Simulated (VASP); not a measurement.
**Si: single point with PBE**

Crystal: Si.

```xyz
2
Lattice="0.0000 2.6765 2.5810 2.6765 0.0000 2.5810 2.6765 2.6765 0.0000" Properties=species:S:1:pos:R:3 pbc="T T T"
Si    2.6765    2.6765    2.5810
Si    4.0148    4.0148    3.8715
```

```yaml
Program: VASP 6.6.1
Task: single point
Functional: PBE
Potentials_or_basis: VASP PAW PBE potentials, release 64 (Si)
Cutoff: 520 eV
k_mesh: 10 × 10 × 10
Occupations: gaussian, width 0.05 eV
Spin: no spin polarisation
Dipole_correction: no
Further_INCAR_settings: ALGO = Normal; EDIFF = 1e-06; NBANDS = 11
```

```json
{
  "Pressure": "11.0 GPa",
  "Band gap on the k mesh": "0.04 eV (least direct gap 2.35 eV)"
}
```

Stress tensor (GPa, compression positive):
```
 9.94  0.00  0.00
 0.00  9.94  0.00
 0.00  0.00 13.09
```

Levels at points of the mesh, in eV from the valence-band top:
```tsv
k point	band 1	band 2	band 3	band 4	band 5	band 6	band 7	band 8	band 9
(0.00, 0.00, 0.00)	-12.69	-0.25	-0.25	0.00	2.35	2.47	2.47	4.13	7.24
(0.50, 0.00, 0.00)	-10.15	-7.53	-1.62	-1.26	1.59	2.97	3.35	7.67	10.35
(0.50, 0.50, 0.00)	-8.09	-8.09	-3.43	-3.43	0.17	0.17	10.58	10.58	11.14
(0.50, 0.00, 0.50)	-8.33	-8.33	-3.13	-3.13	0.47	0.47	10.34	10.34	11.33
```

Wall time 35 s on 1 thread of Intel Xeon 8259CL, on a shared host, peak memory 0.17 GiB.

Caveat: the cell stands under pressure. A k mesh can miss the band edges.
